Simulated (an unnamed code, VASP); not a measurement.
# FeSb: VASP beside the unnamed code, part 2 of 2

One calculation is typed for both programs; each brings its own data sets and cutoff. How far apart do they land? The cell is taken from a series of VASP runs on this material, whose earlier steps may have relaxed, scaled or displaced it; both programs get it as it stands.

VASP 6.6.1 and the unnamed code.

So far: Set-up; VASP: relaxation of cell and atoms, PBEsol, DFT+U.

## Step 3: unnamed code: relaxation of cell and atoms, PBEsol, DFT+U

Level of this step: the unnamed code beside VASP: Kohn-Sham DFT, plane waves, PBEsol, DFT+U (unnamed code).

The unnamed code runs on its default PAW (the set named soft_2) files.

The same cell, functional, mesh and smearing now go to the unnamed code, which takes its cutoff from its data sets.

input.yaml reads:

```yaml
crystal:
  lattice:
    - [4.1110913475, 0.0, 0.0]
    - [-2.0555456738, 3.5603095443, 0.0]
    - [0.0, 0.0, 5.7373569831]
  atoms:
    - { symbol: Sb, position: [0.6666666667, 0.3333333333, 0.75] }
    - { symbol: Sb, position: [0.3333333333, 0.6666666667, 0.25] }
    - { symbol: Fe, position: [0.0, 0.0, 0.5], spin: 3.0 }
    - { symbol: Fe, position: [0.0, 0.0, 0.0], spin: -3.0 }
hamiltonian:
  xc: pbesol
  pseudopotentials: { kind: paw }
  hubbard: { sites: [{ species: Fe, l: d, u_eff: 5.3 }] }
magnetization:
  spin_polarized: true
kpoints:
  mp_grid: { grid: [10, 10, 8] }
scf:
  occupations: { method: methfessel_paxton, width: 0.15 }
relax:
  f_tol: 0.01
  max_steps: 60
  cell: { stress_tol: 0.05 }
output:
  forces: true
  stress: true
  write_density: true
  write_potential: true
  elf: true
  volumetric_format: npy
```

Launch:

```bash
$ dft run input.yaml --threads 4 --pin off --max-ram 9216MiB --backend cpu --events-out ev --progress --plain --runs-dir out
```

Numbers of over 12 decimals in the logs are rounded to 6 here.

The log of the run:

```text
Sb: projections on atomic orbitals take those of the free atom [Kr] 4d10 5s2 5p3, of charge +0.00 (hamiltonian.pseudopotentials.projection_atoms); the dataset's partial waves leave at most 3.6e-6 of an orbital's norm unspanned inside its sphere
Fe: projections on atomic orbitals take those of the free atom [Ne] 3s2 3p6 3d6 4s2, of charge +0.00 (hamiltonian.pseudopotentials.projection_atoms); the dataset's partial waves leave at most 1.1e-6 of an orbital's norm unspanned inside its sphere
Engine: dft, aarch64-unknown-linux-gnu
Pseudopotentials: kind: paw
Pseudopotential: Sb, paw, valence charge 15, recommended cutoff 420 eV (normal), Sb.paw
Pseudopotential: Fe, paw, valence charge 16, recommended cutoff 420 eV (normal), Fe.paw
Functional definition: PBEsol
  exchange = pbesol_x
  correlation = pbesol_c
Crystal: 4 atoms, lattice volume = 83.976 Å³
Basis set: ecut = 420 eV, 1651 PW (Γ), exchange–correlation on 60×60×80 points (8 copies of the dense FFT grid, shifted against one another)
Bands: 41, of which v1, the nominal top of the filled ones, is band 31 counted from 1 (30 counted from 0)
Symmetry: 12 space group operations
Space group: P-3m1 (ITA 164), of the structure as read, at distance tolerance 4.4e-5 Å
Magnetic group: BNS 194.269 (UNI 1499), of the structure as read, at distance tolerance 4.4e-5 Å
k-points: 94 of 800
Non-local potential: Sb, projectors of the file, l = 0: 2, l = 1: 2, l = 2: 2, l = 3: 2
Non-local potential: Fe, projectors of the file, l = 0: 3, l = 1: 2, l = 2: 3, l = 3: 1
PAW form: soft (Blöchl's): semilocal exchange-correlation on the pseudo side does not see the compensation charge
PAW frozen core: Sb, regenerated for the run's functional, and the local potential with it (the file was generated under x = pbe(κ = 0.804, μ = 0.219515), c = pbe(β = 0.066725))
PAW frozen core: Fe, regenerated for the run's functional, and the local potential with it (the file was generated under x = pbe(κ = 0.804, μ = 0.219515), c = pbe(β = 0.066725))
PAW one-centre angular grid: Sb, 590 points (default); XC on 64 Gauss nodes
PAW one-centre angular grid: Fe, 590 points (default); XC on 64 Gauss nodes
Initial density: superposition of atomic densities (chi_scale 0.1, normalization cell)
Starting moments: Σ|m| = 6 μB on 2 of 4 sites
Starting magnetic order: altermagnet, g-wave, bulk spin-momentum locking; spin-degenerate planes through Γ normal to [0 0 1], [1 -1 0], [1 2 0], [2 1 0] of the run's lattice
Initial wavefunctions: pseudopotential atomic-orbital guess
Functional: x = pbesol(κ = 0.804, μ = 0.123457), c = pbesol(β = 0.046)
SCF iter   1: F=—  HF=-21705.752709 eV  |F-HF|=—  |Δ(HF+E_count)|=         —  Δρ=2.91e-2 (↑2.91e-2 ↓2.91e-2)  dr2=2.40e0  dr2_m=2.89e-1  M=0.000 μB ∫|m|=6.284 μB  β_m=1.00  ethr=3.10e-3  ⟨swp⟩=6.6  Hψ=30184  notcnv=0  defer=7
preconditioner: auto → Kerker (q_TF=auto, 2.594 Å⁻¹)  [metal: Δε(μ)=0.005 eV  Ē_g=8.252 eV  σ=0.150 eV  W_gap=0.02  n_scr=22 (ndim 8)  ℏωp=20.7 eV  f_vac=0.000  D(μ)=5.94/eV (n_scr^D=60)]
spin=Collinear: Kerker preconditioning applied to the charge; magnetization (m = ρ↑ − ρ↓) channel mixes plain (no charge-response kernel on spin).
SCF iter   2: F=—  HF=-21705.789730 eV  |F-HF|=—  |Δ(HF+E_count)|=   3.70e-2  Δρ=2.29e-2 (↑2.29e-2 ↓2.29e-2)  dr2=3.99e-1  dr2_m=2.50e-1  M=0.000 μB ∫|m|=6.858 μB  β_m=1.00  ethr=3.10e-3  ⟨swp⟩=2.0  Hψ=10717  notcnv=0  defer=514
SCF iter   3: F=—  HF=-21705.965253 eV  |F-HF|=—  |Δ(HF+E_count)|=   1.76e-1  Δρ=1.14e-2 (↑1.14e-2 ↓1.14e-2)  dr2=2.39e-1  dr2_m=7.94e-3  M=-0.000 μB ∫|m|=6.893 μB  β_m=1.00  ethr=6.44e-4  ⟨swp⟩=2.0  Hψ=8923  notcnv=0  defer=514
SCF iter   4: F=—  HF=-21706.221344 eV  |F-HF|=—  |Δ(HF+E_count)|=   2.56e-1  Δρ=6.92e-3 (↑6.89e-3 ↓6.92e-3)  dr2=4.23e-2  dr2_m=1.52e-2  M=0.004 μB ∫|m|=6.940 μB  β_m=1.00  ethr=3.85e-4  ⟨swp⟩=3.0  Hψ=16179  notcnv=0  defer=536
SCF iter   5: F=—  HF=-21706.489968 eV  |F-HF|=—  |Δ(HF+E_count)|=   2.69e-1  Δρ=5.48e-3 (↑5.41e-3 ↓5.48e-3)  dr2=2.59e-2  dr2_m=4.94e-3  M=-0.003 μB ∫|m|=6.951 μB  β_m=1.00  ethr=6.83e-5  ⟨swp⟩=2.0  Hψ=13295  notcnv=0  defer=536
SCF iter   6: F=—  HF=-21706.754631 eV  |F-HF|=—  |Δ(HF+E_count)|=   2.65e-1  Δρ=5.22e-3 (↑5.22e-3 ↓5.05e-3)  dr2=1.95e-2  dr2_m=4.44e-3  M=0.003 μB ∫|m|=6.928 μB  β_m=0.30  ethr=4.18e-5  ⟨swp⟩=2.0  Hψ=14247  notcnv=0  defer=528
Mixer restart at iter 6: flushing history
spin-set hold released at iteration 6 (site moments contracting): the magnetisation degrees of freedom join the quasi-Newton model from the next iteration; the mixer history was flushed
SCF iter   7: F=—  HF=-21708.697562 eV  |F-HF|=—  |Δ(HF+E_count)|=         —  Δρ=2.48e-2 (↑2.48e-2 ↓2.48e-2)  dr2=3.23e-1  dr2_m=3.17e-1  M=0.000 μB ∫|m|=6.481 μB  β_m=1.00  ethr=3.14e-5  ⟨swp⟩=1.4  Hψ=8775  notcnv=0  defer=518
Mixer restart at iter 7: flushing history
SCF iter   8: F=—  HF=-21707.725284 eV  |F-HF|=—  |Δ(HF+E_count)|=   9.72e-1  Δρ=7.42e-3 (↑7.42e-3 ↓7.36e-3)  dr2=4.15e-2  dr2_m=1.66e-2  M=0.000 μB ∫|m|=6.445 μB  β_m=0.30  ethr=8.06e-5  ⟨swp⟩=2.8  Hψ=16706  notcnv=0  defer=653
[...]
Mixer restart at iter 34: flushing history
iteration 34: the input's own smearing fills from here on; a Gaussian of 0.15 eV has filled iterations ahead of it
SCF iter  35: F=—  HF=-21707.710555 eV  |F-HF|=—  |Δ(HF+E_count)|=   4.35e-6  S|Δr|=    0.00e0  Δρ=8.85e-5 (↑8.85e-5 ↓7.98e-5)  dr2=1.54e-5  dr2_m=5.93e-7  M=0.000 μB ∫|m|=6.450 μB  β_m=0.60  ethr=1.90e-8  ⟨swp⟩=2.0  Hψ=12811  notcnv=0  defer=491
SCF iter  36: F=—  HF=-21707.710552 eV  |F-HF|=—  |Δ(HF+E_count)|=   2.82e-6  S|Δr|=    0.00e0  Δρ=3.59e-5 (↑2.31e-5 ↓3.59e-5)  dr2=5.46e-7  dr2_m=4.97e-7  M=-0.000 μB ∫|m|=6.449 μB  β_m=0.80  ethr=1.90e-8  ⟨swp⟩=2.0  Hψ=12181  notcnv=0  defer=491
SCF iter  37: F=—  HF=-21707.710554 eV  |F-HF|=—  |Δ(HF+E_count)|=   1.56e-6  S|Δr|=    0.00e0  Δρ=4.23e-5 (↑4.23e-5 ↓2.28e-5)  dr2=2.16e-6  dr2_m=2.54e-7  M=0.000 μB ∫|m|=6.449 μB  β_m=0.80  ethr=8.80e-10  ⟨swp⟩=2.0  Hψ=12814  notcnv=0  defer=491
SCF iter  38: F=—  HF=-21707.710555 eV  |F-HF|=—  |Δ(HF+E_count)|=   1.18e-6  S|Δr|=    0.00e0  Δρ=2.55e-5 (↑2.55e-5 ↓2.13e-5)  dr2=1.07e-6  dr2_m=7.47e-8  M=-0.000 μB ∫|m|=6.449 μB  β_m=0.83  ethr=8.80e-10  ⟨swp⟩=2.1  Hψ=12962  notcnv=0  defer=491
SCF iter  39: F=—  HF=-21707.710555 eV  |F-HF|=—  |Δ(HF+E_count)|=   3.72e-7  S|Δr|=    0.00e0  Δρ=1.23e-5 (↑1.20e-5 ↓1.23e-5)  dr2=1.84e-7  dr2_m=3.61e-8  M=-0.000 μB ∫|m|=6.449 μB  β_m=0.92  ethr=8.80e-10  ⟨swp⟩=2.1  Hψ=11032  notcnv=0  defer=491
SCF iter  40: F=-21707.710556 eV  HF=-21707.710556 eV  |F-HF|=1.13e-8  |Δ(HF+E_count)|=   7.02e-7  S|Δr|=    0.00e0  Δρ=5.85e-6 (↑5.85e-6 ↓5.46e-6)  dr2=3.77e-8  dr2_m=8.12e-9  M=-0.000 μB ∫|m|=6.449 μB  ethr=1.61e-10  ⟨swp⟩=1.0  Hψ=21427  notcnv=0
SCF 1 converged in 40 iterations: F = -21707.710556 eV  dr2 = 3.77e-8
a single-point calculation of the run's input, under the relaxation's own `scf.mixing.negative_modes` where the relaxation goes by `scf.lower_state_search: light` itself or types `scf.max_iter`, was made at the relaxed geometry, from the atoms, in 40 SCF iterations in all. It converged +0.0 meV from the relaxation's final energy, with moments (0.00, 0.00, 3.07, -3.07 Bohr magnetons, atom by atom), which does not count as lower, and the relaxation's result stands. No further magnetic order was relaxed to its end, and one can end lower (see `relax.adjacent_minimum`). Of the state that the single point found these notices stand: [rest of the remark cut]
SCF converged after 10 iterations
Stability not checked: this state was not tested for a lower state beside it, because cold or Methfessel-Paxton smearing, or corrected tetrahedra, fill the levels in a way that the test cannot read (fill_not_monotonic; see scf.lower_state_search)
Magnetization: -0.0000 μB (31.0000 up, 31.0000 down)
Absolute magnetization: 6.4496 μB (∫|ρ↑−ρ↓|, with the PAW one-centre terms)
Spin contamination: 3.2702 ħ² per cell (⟨S²⟩ above its minimum at these occupations)
Per-site moments (μB) at R_I (Å): [(1.1483991054447694e-7, 1.157637), (1.1483991038406018e-7, 1.157637), (3.067996, 1.157637), (-3.067999, 1.157641)]
Free energy (F): -21707.710556 eV
Harris-Foulkes:  -21707.710556 eV  (|F-HF|=1.46e-11)
Internal energy: -21707.709775 eV  (E = F + TS)
E sigma→0 (E₀):  -21707.710361 eV
Entropy (-TS):   -0.000781 eV (-0.195 meV/atom)
Fermi energy:    11.979971 eV
Step filling:    the computed levels leave a gap of 0.0022 eV = 0.0 smearing widths at the electron count; against every level under it full and every level over it empty, smearing changes F+E_penalty+E_count by -1.388 meV and its σ→0 estimate by -1.193 meV
--- Per-component energies (eV) ---
  E_band       = -947.943995
  E_kinetic    = 1106.507193
  E_local      = -8589.978848  (includes V_loc(G=0)·N_el)
  E_nonlocal   = 1193.331942
  E_hartree    = 3732.718252
  E_xc         = -502.995932
  E_vxc        = -487.836996  (∫ρ·V_xc dr)
  E_hubbard    = 2.711898  (on-site DFT+U / exact-exchange correction)
  E_vhub       = -29.600005  (the Hubbard potential's part of the band-sum identity)
  E_paw        = -11683.646413  (= ΣΔE_a)
  E_vpaw       = -1605.805519  (= ΣTr[D̂ρ^β])
  E_aug_tail   = 0.001771  (compensation charges beyond the density's cutoff)
  E_ewald      = -6967.381756
  E_core_change = 1.022117  (= ΣΔE_core)
  E_smearing   = -0.000781  (= −TS)
  E_closure    = 0.000000  (closes the sum)
  Σ components = -21707.710556   (vs F -21707.710556, Δ=0.00e0)
--- Forces (eV/Å), atoms counted from 1 ---
  atom   1  Sb     0.00000000    -0.00000000     0.00003547
  atom   2  Sb     0.00000000     0.00000000    -0.00003547
  atom   3  Fe     0.00000000    -0.00000000     0.00000000
  atom   4  Fe     0.00000000    -0.00000000     0.00000000
  max |Σ_I F_I| component: 4.63e-18 eV/Å
--- Stress (GPa, compression-positive) ---
        0.007260      -0.000000      -0.000000
       -0.000000       0.007260      -0.000000
       -0.000000      -0.000000      -0.004476
  P = ⅓ Tr σ = 0.0033 GPa (0.033 kbar)
--- Band table (eV; the first three rows and the last of 188) ---
  k-point 0 ↑: bands = [... 27 lower, 9.2967, 12.0896, 12.0896, 13.0288, 13.0288, 14.2760, 14.3313, 14.5054, ... 6 higher]
  k-point 1 ↑: bands = [... 27 lower, 9.2318, 12.1998, 12.1998, 13.0467, 13.0467, 13.8256, 14.1083, 14.7601, ... 6 higher]
  k-point 2 ↑: bands = [... 27 lower, 9.0842, 12.4749, 12.4749, 12.8018, 13.0914, 13.0914, 13.9138, 14.8682, ... 6 higher]
  k-point 93 ↓: bands = [... 27 lower, 8.1438, 8.2007, 9.9430, 9.9476, 14.0544, 14.4867, 14.5900, 14.9779, ... 6 higher]
--- Relaxed structure (4 steps of the walk, 4 accepted, 1 SCFs on fresh bases) ---
  F+E_penalty+E_count = -21707.71055618 eV   max|allowed force component| = 3.547e-5 eV/Å   (the final SCF, on the basis selected at the relaxed cell)
  cell:  # Å, volume = 86.6729 Å³
    - [4.181372, 2.936103514079423e-11, 5.851223808785181e-18]
    - [-2.090686, 3.621175, -3.900815872533994e-18]
    - [8.165851094276063e-18, -1.5715187757717518e-18, 5.724204]
  atoms:
    - { symbol: Sb, position: [0.666667, 0.333333, 0.749998] }
    - { symbol: Sb, position: [0.333333, 0.666667, 0.250002] }
    - { symbol: Fe, position: [0.0, 0, 0.500000] }
    - { symbol: Fe, position: [0, 0, 0] }
```

The job ended after 1.9 min (4 threads of Arm Neoverse V1, shared host; peak memory 1.1 GiB).

## Step 4: Side by side

Known differences besides the potentials themselves: U acts on the PAW sphere in VASP and on atomic orbitals in the unnamed code, so only states and trends compare; both relaxations stop at a tolerance, which leaves soft axes loose, and VASP keeps its plane-wave basis; the data sets hold 62 valence electrons in the unnamed code (default PAW (the set named soft_2) files) and 26 in VASP; the cutoff is 420 eV in the unnamed code and 450 eV in VASP; the unnamed code makes its cores anew for this functional, VASP keeps those of its PBE data sets; the unnamed code adds a Pulay correction to the stress that steers its cell, VASP none; site moments are counted in spheres of each program's own size. Total energies have different zeros and are not compared.

The two programs side by side:

| quantity | unnamed code | VASP | difference |
| --- | --- | --- | --- |
| volume (Å³) | 86.67 | 84.11 | +3.04 % |
| edge a after relaxation, in the typed setting (Å) | 4.181 | 4.109 | +1.75 % |
| edge c after relaxation, in the typed setting (Å) | 5.724 | 5.752 | -0.47 % |
| moment on Fe3 (μB) | 3.07 | 3.23 | -0.16 |
| moment on Fe4 (μB) | -3.07 | -3.23 | +0.16 |

The walks stopped with 0.00 GPa left in the unnamed code and -0.01 GPa in VASP; each walk ends within a tolerance, so the volume difference is uncertain by about these residues over the bulk modulus, most in soft cells.

## Step 5: Results

```
difference in volume (relaxation of cell and atoms, PBEsol, DFT+U) : 3.0 %
```

**Reading.** The difference in volume is 3.0 % (relaxation of cell and atoms, PBEsol, DFT+U). How closely two codes agree says nothing of how well the functional describes the real material.

[Lines on the potential files, build, host, timing and source positions are cut from VASP's logs without a mark.]

[Logs are printed without paths, hosts, clocks, repeated set-up lines and the standing remarks that a program may print on its own settings, such as how far it seeks lower states.]

[Hosts, paths, dates, database ids (printed as entryN), source tags and the programs' standing remarks are cut or masked in the printed files.]
